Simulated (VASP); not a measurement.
# In8BAs8Cl3 in VASP: further runs, part 2 of 2

VASP 6.6.1. Earlier steps stand in the parts before.

## (3) Single point, PBE

File INCAR:

```
SYSTEM = In8BAs8Cl3
PREC     = Accurate       ! precision mode
ENCUT    = 520            ! plane-wave cutoff, eV
EDIFF    = 1E-6           ! SCF threshold, eV
ISMEAR   = -1             ! smearing method
SIGMA    = 0.1            ! smearing width, eV
LREAL    = Auto         
LASPH    = .True.         ! aspherical terms in the spheres
NELM     = 80             ! most SCF steps
ALGO     = Normal         ! electronic algorithm
ISIF     = 2              ! what is computed and relaxed
LWAVE    = .False.        ! write WAVECAR
LCHARG   = .True.         ! write CHGCAR
GGA      = PE             ! functional
LELF     = .True.         ! ELF
LVHAR    = .True.       
NBANDS   = 100            ! bands
```

File KPOINTS:

```
Automatic mesh
0
Gamma
  1 2 1
  0 0 0
```

File POSCAR:

```
In8BAs8Cl3
1.0
    8.6367770000      0.0000000000      0.0000000000
    0.0000000000      6.1071230000      0.0000000000
    0.0000000000      0.0000000000     19.4775820000
In As B Cl
8 8 1 3
Direct
    0.0086837949      0.7739487153      0.1659035500
    0.2500006658      0.2500031521      0.0513410751
    0.7500019973      0.2500031521      0.0513410751
    0.5056979010      0.7969218894      0.1693947431
    0.5210276935      0.7872119163      0.3814077127
    0.7504882898      0.3451707130      0.2593905137
    0.2348792843      0.3905112113      0.2814209690
   -0.0279733979      0.7877031460      0.3668371156
    0.0000000000      0.0000000000      0.0513410751
    0.7442938494      0.5380766033      0.1418861951
    0.2560445870      0.5357350753      0.1596758776
    0.5000013315      0.0000000000      0.0513410751
    0.4950342008      0.0850973527      0.2821756828
    0.2537752219      0.6184908999      0.3847346144
    0.7412371536      0.4955033655      0.3965430617
    0.0098416342      0.0816423707      0.2758196577
    0.6552444274      0.6286429797      0.5751278572
    0.4849609988      0.7695276483      0.5521321897
    0.6303624604      0.3585649086      0.5830549192
    0.8288392765      0.7230245731      0.6079399383
```

Potentials or basis: VASP PAW PBE potentials, release 64 (In_d, As, B, Cl).

Launch:

```
> cat potpaw_PBE.64/In_d/POTCAR potpaw_PBE.64/As/POTCAR potpaw_PBE.64/B/POTCAR potpaw_PBE.64/Cl/POTCAR > POTCAR
> mpirun -np 1 vasp_std > vasp.out
```

OUTCAR:

```text
SYSTEM = In8BAs8Cl3
   PREC = Accurate
   ENCUT = 520
   EDIFF = 1E-6
   ISMEAR = -1
   LREAL = Auto
   LASPH = .True.
   NELM = 80
   ISIF = 2
   GGA = PE

 ion  position               nearest neighbor table
   1  0.009  0.774  0.166-  11 2.59   9 2.62  10 2.74  16 2.85   7 3.79   6 3.89   8 3.93
   2  0.250  0.250  0.051-  12 2.64   9 2.64  11 2.74
   3  0.750  0.250  0.051-  10 2.49   9 2.64  12 2.64
   4  0.506  0.797  0.169-  12 2.61  10 2.65  11 2.69  13 2.82   6 3.89
   5  0.521  0.787  0.381-  14 2.53  15 2.62  13 2.66  18 3.34   8 3.91   7 3.97
   6  0.750  0.345  0.259-  10 2.57  13 2.75  16 2.78  15 2.83   1 3.89   4 3.89   8 3.92
   7  0.235  0.391  0.281-  14 2.45  11 2.54  16 2.71  13 2.92   8 3.72   1 3.79   5 3.97
   8  0.972  0.788  0.367-  16 2.54  14 2.67  15 2.74   7 3.72   5 3.91   6 3.92   1 3.93
   9  0.000  0.000  0.051-   1 2.62   3 2.64   2 2.64
  10  0.744  0.538  0.142-   3 2.49   6 2.57   4 2.65   1 2.74
  11  0.256  0.536  0.160-   7 2.54   1 2.59   4 2.69   2 2.74
  12  0.500  0.000  0.051-   4 2.61   2 2.64   3 2.64
  13  0.495  0.085  0.282-   5 2.66   6 2.75   4 2.82   7 2.92
  14  0.254  0.618  0.385-   7 2.45   5 2.53   8 2.67
  15  0.741  0.496  0.397-   5 2.62   8 2.74   6 2.83
  16  0.010  0.082  0.276-   8 2.54   7 2.71   6 2.78   1 2.85
  17  0.655  0.629  0.575-  19 1.67  20 1.73  18 1.76
  18  0.485  0.770  0.552-  17 1.76   5 3.34
  19  0.630  0.359  0.583-  17 1.67
  20  0.829  0.723  0.608-  17 1.73

  LATTYP: Found a simple orthorhombic cell.
 ALAT       =     6.1071230000
 B/A-ratio  =     1.4142136977
 C/A-ratio  =     3.1893220425

  Lattice vectors:

 A1 = (   0.0000000000,  -6.1071230000,   0.0000000000)
 A2 = (   8.6367770000,   0.0000000000,   0.0000000000)
 A3 = (   0.0000000000,   0.0000000000,  19.4775820000)

Analysis of symmetry for initial positions (statically):
=====================================================================
 Subroutine PRICEL returns:
 Original cell was already a primitive cell.

 Routine SETGRP: Setting up the symmetry group for a
 simple orthorhombic supercell.

 Subroutine GETGRP returns: Found  1 space group operations
[... 163 lines left out ...]
  volume of cell :     1027.36
 maximum number of plane-waves:     27686
   NGX = 33   NGY = 23   NGZ = 73

 number of electron     168.0000013 magnetization

 Free energy of the ion-electron system (eV)
  ---------------------------------------------------
  ext. energy  EPLUGINS =         0.00000000
  ---------------------------------------------------
  free energy    TOTEN  =       -69.84123397 eV

  energy without entropy =      -69.70345974  energy(sigma->0) =      -69.77234686

 E-fermi :   0.2629     XC(G=0):  -5.5476

 val. band max:        0.1569969902   @ k =   0.0000   0.0000   0.0000
 cond. band min:       0.3911390999   @ k =   0.0000   0.0000   0.0000
 fundamental gap:      0.2341421097
 Fermi energy:         0.2628589694

 k-point     1 :       0.0000    0.0000    0.0000
  band No.  band energies     occupation
      1     -18.2844      2.00000
      2     -17.0224      2.00000
      3     -16.7147      2.00000
      4     -14.7051      2.00000
      5     -14.6162      2.00000
      6     -14.5943      2.00000
[... 88 lines left out ...]
     95       2.5961      0.00000
     96       2.8173      0.00000

 k-point     2 :       0.0000    0.5000    0.0000
  band No.  band energies     occupation
      1     -18.2628      2.00000
      2     -17.0228      2.00000
      3     -16.7532      2.00000
      4     -14.7031      2.00000
      5     -14.6137      2.00000
      6     -14.5932      2.00000
[... 88 lines left out ...]
     95       2.9624      0.00000
     96       3.4156      0.00000
 [bands above 96 left out]

------------------------ aborting loop because EDIFF is reached ----------------------------------------

  FORCE on cell =-STRESS in cart. coord.  units (eV):
  Direction    XX          YY          ZZ          XY          YZ          ZX
  --------------------------------------------------------------------------------------
  -------------------------------------------------------------------------------------
  Total       11.9719848      6.5277381      5.9431433      0.2729057     -1.5046715     -0.0220356
  in kB       18.6703871     10.1800495      9.2683702      0.4255981     -2.3465448     -0.0343646
  external PRESSURE =      12.7062689 kB  Pullay stress =       0.0000000 kB

 VOLUME and BASIS-vectors are now :
 -----------------------------------------------------------------------------
  energy-cutoff  :      520.00
  volume of cell :     1027.36
      direct lattice vectors                 reciprocal lattice vectors
     8.636777000  0.000000000  0.000000000     0.115783932  0.000000000  0.000000000
     0.000000000  6.107123000  0.000000000     0.000000000  0.163743222  0.000000000
     0.000000000  0.000000000 19.477582000     0.000000000  0.000000000  0.051341075

 POSITION                                       TOTAL-FORCE (eV/Angst)
 -----------------------------------------------------------------------------------
      0.07500      4.72660      3.23140        -0.454597      0.777162      0.169718
      2.15920      1.52680      1.00000        -0.020907     -0.244392      0.755825
      6.47760      1.52680      1.00000         0.040098     -1.335703     -0.175784
      4.36760      4.86690      3.29940        -0.355503      0.665936      0.512889
      4.50000      4.80760      7.42890         0.428521      0.555300     -0.801354
      6.48180      2.10800      5.05230        -0.087564     -0.917424      1.184980
[... 12 lines left out ...]
      5.44430      2.18980     11.35650        -0.309620     -2.513026     -0.013348
      7.15850      4.41560     11.84120         0.256388      0.989806     -0.214574
 -----------------------------------------------------------------------------------
    total drift:                                0.011146      0.070205      0.001555

  FREE ENERGIE OF THE ION-ELECTRON SYSTEM (eV)
  ---------------------------------------------------
  free  energy   TOTEN  =       -69.8412339691 eV

  energy  without entropy=      -69.7034597432  energy(sigma->0) =      -69.77234686
```

Wall time 19 min (1 thread of Oxide Virtual Turin-like, shared host); peak memory 0.91 GiB.

What came out:

* Free energy: -69.8412 eV
* Largest force: 2.532 eV/Å
* Band gap on the k mesh: 0.23 eV

Forces in eV/Å, atoms in the order of the input:
```
In  -0.455  0.777  0.170
In  -0.021 -0.244  0.756
In   0.040 -1.336 -0.176
In  -0.356  0.666  0.513
In   0.429  0.555 -0.801
In  -0.088 -0.917  1.185
In   0.529 -1.584 -0.135
In  -0.075 -0.419  0.379
As  -0.056  0.271 -0.943
As   0.445  1.457  0.592
As   0.352  0.082 -0.964
As   0.034  0.257 -0.949
As   0.154 -0.029 -0.135
As  -1.012 -0.108  1.367
As   0.718  0.333 -0.490
As  -0.613  0.257 -0.523
B   -0.314  0.736  0.442
Cl   0.340  0.768 -0.059
Cl  -0.310 -2.513 -0.013
Cl   0.256  0.990 -0.215
```

Levels at points of the mesh, in eV from the valence-band top:
| k point | band 80 | band 81 | band 82 | band 83 | band 84 | band 85 | band 86 | band 87 | band 88 | band 89 |
| --- | --- | --- | --- | --- | --- | --- | --- | --- | --- | --- |
| (0.00, 0.00, 0.00) | -0.92 | -0.62 | -0.53 | -0.48 | 0.00 | 0.23 | 0.71 | 0.91 | 1.18 | 1.49 |
| (0.00, 0.50, 0.00) | -0.93 | -0.83 | -0.70 | -0.61 | -0.50 | 0.41 | 0.72 | 0.96 | 1.10 | 1.31 |

Caveat: the k points lie up to 0.73 Å⁻¹ apart; the atoms stand as in a frame of molecular dynamics; spin-orbit coupling is left out, which moves the levels of the heavy elements.
